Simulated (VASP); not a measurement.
# NbRu (P4/mmm) in VASP: single point with r2SCAN

Aim: the single point of NbRu with r2SCAN.

Everything below comes from runs of VASP 6.6.1. Logs are shortened: lines on timing, memory, paths and dates and some standing lists are left out, and cuts for length are marked.

### 1 Starting point

Symmetry: P4/mmm, No. 123, tetragonal system. The conventional cell has a = 3.000 Å, b = 3.000 Å, c = 3.380 Å, α = 90.00°, β = 90.00°, γ = 90.00°. Nb (site symmetry 4/mmm) is surrounded by 8 Ru at 2.71 Å and 4 Nb at 3.00 Å. Ru (site symmetry 4/mmm) is surrounded by 8 Nb at 2.71 Å and 4 Ru at 3.00 Å.

### 2 Single point, r2SCAN

File POSCAR:

```
NbRu
1.0
    3.0000000000      0.0000000000      0.0000000000
    0.0000000000      3.0000000000      0.0000000000
    0.0000000000      0.0000000000      3.3800000000
Nb Ru
1 1
Direct
    0.0000000000      0.0000000000      0.0000000000
    0.5000000000      0.5000000000      0.5000000000
```

File INCAR.step1:

```
PREC = Accurate ; ENCUT = 520
ISMEAR = 1 ; SIGMA = 0.1
LREAL = False ; LASPH = True
NELM = 100 ; NBANDS = 20
GGA = PE ; ALGO = Normal
EDIFF = 1E-4 ; LWAVE = True
LCHARG = False
```

File INCAR.step2:

```
PREC = Accurate ; ENCUT = 520
EDIFF = 1E-6 ; ISMEAR = 1
SIGMA = 0.1 ; LREAL = False
LASPH = True ; NELM = 100
ALGO = Normal ; ISIF = 2
LWAVE = False ; LCHARG = True
METAGGA = R2SCAN ; LMIXTAU = True
LELF = True ; LVHAR = True
NBANDS = 20 ; ISTART = 1
```

File KPOINTS:

```
Automatic mesh
0
Gamma
  11 11 10
```

Potentials or basis: VASP PAW PBE potentials, release 64 (Nb_sv, Ru_pv).

On the command line:

```sh
> cat potpaw_PBE.64/Nb_sv/POTCAR potpaw_PBE.64/Ru_pv/POTCAR > POTCAR
> cp INCAR.step1 INCAR
> mpirun -np 1 vasp_std > vasp.out
> cp INCAR.step2 INCAR
> mpirun -np 1 vasp_std > vasp.out
```

OUTCAR:

```text
PREC = Accurate
   ENCUT = 520
   EDIFF = 1E-6
   ISMEAR = 1
   LREAL = False
   LASPH = True
   NELM = 100
   ISIF = 2
   METAGGA = R2SCAN
   ISTART = 1

 ion  position               nearest neighbor table
   1  0.000  0.000  0.000-   2 2.71   2 2.71   2 2.71   2 2.71   2 2.71   2 2.71   2 2.71   2 2.71

   2  0.500  0.500  0.500-   1 2.71   1 2.71   1 2.71   1 2.71   1 2.71   1 2.71   1 2.71   1 2.71

  LATTYP: Found a simple tetragonal cell.
 ALAT       =     3.0000000000
 C/A-ratio  =     1.1266666667

  Lattice vectors:

 A1 = (   3.0000000000,   0.0000000000,   0.0000000000)
 A2 = (   0.0000000000,   3.0000000000,   0.0000000000)
 A3 = (   0.0000000000,   0.0000000000,   3.3800000000)

Analysis of symmetry for initial positions (statically):
=====================================================================
 Subroutine PRICEL returns:
 Original cell was already a primitive cell.

 Routine SETGRP: Setting up the symmetry group for a
 simple tetragonal supercell.

 Subroutine GETGRP returns: Found 16 space group operations
 (whereof 16 operations were pure point group operations)
 out of a pool of 16 trial point group operations.

The static configuration has the point symmetry D_4h.

Analysis of symmetry for dynamics (positions and initial velocities):
=====================================================================
 Subroutine PRICEL returns:
 Original cell was already a primitive cell.

 Routine SETGRP: Setting up the symmetry group for a
 simple tetragonal supercell.

 Subroutine GETGRP returns: Found 16 space group operations
 (whereof 16 operations were pure point group operations)
 out of a pool of 16 trial point group operations.

The dynamic configuration has the point symmetry D_4h.

 Subroutine INISYM returns: Found 16 space group operations
 (whereof 16 operations are pure point group operations),
 and found     1 'primitive' translations

----------------------------------------------------------------------------------------

                                     Primitive cell

  volume of cell :      30.4200

  direct lattice vectors                    reciprocal lattice vectors
     3.000000000  0.000000000  0.000000000     0.333333333  0.000000000  0.000000000
     0.000000000  3.000000000  0.000000000     0.000000000  0.333333333  0.000000000
     0.000000000  0.000000000  3.380000000     0.000000000  0.000000000  0.295857988
[... 76 lines left out ...]
   ISTART =      1    job   : 0-new  1-cont  2-samecut
   ICHARG =      0    charge: 1-file 2-atom 10-const
   ISPIN  =      1    spin polarized calculation?
   LNONCOLLINEAR =      F non collinear calculations
   LSORBIT =      F    spin-orbit coupling
   LASPH  =      T    aspherical Exc in radial PAW
   ENCUT  =  520.0 eV  38.22 Ry    6.18 a.u.   5.58  5.58  6.28*2*pi/ulx,y,z
   NELM   =    100;   NELMIN=  2; NELMDL=  0     # of ELM steps
   EDIFF  = 0.1E-05   stopping-criterion for ELM
   LREAL  =      F    real-space projection
   EDIFFG = 0.1E-04   stopping-criterion for IOM
   NSW    =      0    number of steps for IOM
   IBRION =     -1    ionic relax: 0-MD 1-quasi-New 2-CG
   NFREE  =      0    steps in history (QN), initial steepest desc. (CG)
   ISIF   =      2    stress and relaxation
   ISYM   =      2    0-nonsym 1-usesym 2-fastsym
   POTIM  = 0.5000    time-step for ionic-motion
   TEBEG  =    0.0;   TEEND  =   0.0 temperature during run
   PSTRESS=    0.0 pullay stress
   NELECT =      27.0000    total number of electrons
   NUPDOWN=      -1.0000    fix difference up-down
   EMIN   =  10.00;   EMAX   =-10.00  energy-range for DOS
   EFERMI =   0.00;   METHOD = LEGACY
   ISMEAR =     1;   SIGMA  =   0.10  broadening in eV -4-tet -1-fermi 0-gaus
   EFERMI_NEDOS =   21; number of points for ismear=-14 and -15
   IALGO  =     38    algorithm
   IMIX   =      4    mixing-type and parameters
     AMIX     =   0.40;   BMIX     =  1.00
     AMIX_MAG =   1.60;   BMIX_MAG =  1.00
  volume/ion in A,a.u.               =      15.21       102.64
  Fermi-wavevector in a.u.,A,eV,Ry     =   1.573293  2.973093 33.677844  2.475252
  Thomas-Fermi vector in A             =   2.674599
   LORBIT       =      0    0 simple, 1 ext, 2 COOP (PROOUT), +10 PAW based schemes
   METAGGA = R2SCAN    functional components
   LHFCALC =     F    Hartree Fock is set to
   AEXX    =    0.0000 exact exchange contribution
   IVDW    =     0    specifies the selected vdW correction
   LEPSILON=     F    determine dielectric tensor
   LRPA    =     F    only Hartree local field effects (RPA)
 non-spin polarized calculation
 Methfessel and Paxton  Order N= 1 SIGMA  =   0.10
  energy-cutoff  :      520.00
  volume of cell :       30.42
 maximum number of plane-waves:       836
 NGX is ok and might be reduce to    24
   NGX = 11   NGY = 11   NGZ = 13

 number of electron      27.0000001 magnetization

 Free energy of the ion-electron system (eV)
  ---------------------------------------------------
  ext. energy  EPLUGINS =         0.00000000
  ---------------------------------------------------
  free energy    TOTEN  =       -50.69286507 eV

  energy without entropy =      -50.69249057  energy(sigma->0) =      -50.69274023

 E-fermi :  13.0514     XC(G=0): -14.6431

 val. band max:       13.0427512034   @ k =   0.3636   0.0909   0.4000
 cond. band min:      13.0545534485   @ k =   0.2727   0.1818   0.4000
 fundamental gap:      0.0118022451
 Fermi energy:        13.0513504286

 k-point     1 :       0.0000    0.0000    0.0000
  band No.  band energies     occupation
      1     -44.1979      2.00000
      2     -31.2790      2.00000
      3     -31.1904      2.00000
      4     -31.1904      2.00000
      5     -19.4216      2.00000
      6     -19.2187      2.00000
[... 541 lines left out ...]
     19      21.7054      0.00000
     20      21.9173      0.00000

 [... further k-points ...]
[... 5 lines left out ...]
  --------------------------------------------------------------------------------------
  -------------------------------------------------------------------------------------
  Total        2.0152337      2.0152337      1.7601444      0.0000000      0.0000000      0.0000000
  in kB      106.1394383    106.1394383     92.7042568      0.0000000      0.0000000      0.0000000
  external PRESSURE =     101.6610445 kB  Pullay stress =       0.0000000 kB

 VOLUME and BASIS-vectors are now :
 -----------------------------------------------------------------------------
  energy-cutoff  :      520.00
  volume of cell :       30.42
      direct lattice vectors                 reciprocal lattice vectors
     3.000000000  0.000000000  0.000000000     0.333333333  0.000000000  0.000000000
     0.000000000  3.000000000  0.000000000     0.000000000  0.333333333  0.000000000
     0.000000000  0.000000000  3.380000000     0.000000000  0.000000000  0.295857988

 POSITION                                       TOTAL-FORCE (eV/Angst)
 -----------------------------------------------------------------------------------
      0.00000      0.00000      0.00000         0.000000      0.000000      0.000000
      1.50000      1.50000      1.69000         0.000000      0.000000      0.000000
 -----------------------------------------------------------------------------------
    total drift:                                0.000000      0.000000     -0.000000

  FREE ENERGIE OF THE ION-ELECTRON SYSTEM (eV)
  ---------------------------------------------------
  free  energy   TOTEN  =       -50.6928650683 eV

  energy  without entropy=      -50.6924905683  energy(sigma->0) =      -50.69274023
```

OUTCAR.step1:

```text
PREC = Accurate
   ENCUT = 520
   ISMEAR = 1
   LREAL = False
   LASPH = True
[... 777 lines left out ...]
      0.00000      0.00000      0.00000         0.000000      0.000000      0.000000
      1.50000      1.50000      1.69000         0.000000      0.000000      0.000000
 -----------------------------------------------------------------------------------
    total drift:                                0.000000      0.000000     -0.000000

  FREE ENERGIE OF THE ION-ELECTRON SYSTEM (eV)
  ---------------------------------------------------
  free  energy   TOTEN  =       -19.7711419281 eV

  energy  without entropy=      -19.7712729558  energy(sigma->0) =      -19.77118560
```

OSZICAR.step1:

```text
N       E                     dE             d eps       ncg     rms          rms(c)
DAV:   1     0.297223070688E+03    0.29722E+03   -0.15895E+04  5040   0.143E+03
DAV:   2    -0.979433145323E+01   -0.30702E+03   -0.30005E+03  5448   0.506E+02
DAV:   3    -0.203798817548E+02   -0.10586E+02   -0.10221E+02  7748   0.877E+01
DAV:   4    -0.208319712798E+02   -0.45209E+00   -0.44836E+00  6832   0.141E+01
DAV:   5    -0.208489405434E+02   -0.16969E-01   -0.16962E-01  7668   0.253E+00    0.129E+01
DAV:   6    -0.198825999050E+02    0.96634E+00   -0.17253E+00  7380   0.133E+01    0.469E+00
DAV:   7    -0.197974001464E+02    0.85200E-01   -0.83305E-01  6404   0.759E+00    0.170E+00
DAV:   8    -0.197698279650E+02    0.27572E-01   -0.26373E-01  7488   0.327E+00    0.115E+00
DAV:   9    -0.197714301080E+02   -0.16021E-02   -0.37368E-02  6328   0.164E+00    0.112E-01
DAV:  10    -0.197711619938E+02    0.26811E-03   -0.18843E-03  8408   0.357E-01    0.451E-02
DAV:  11    -0.197711419281E+02    0.20066E-04   -0.75050E-05  4084   0.100E-01
   1 F= -.19771142E+02 E0= -.19771186E+02  d E =0.131028E-03
```

It took 8 min on 1 thread of AMD EPYC 7R13, shared host; peak memory 0.18 GiB.

Results:

* Free energy: -50.6929 eV
* Pressure: 10.2 GPa
* Band gap on the k mesh: none (metal or under the smearing width)

Caveat: the PAW data sets were made with another functional, which shifts forces and pressure a little.
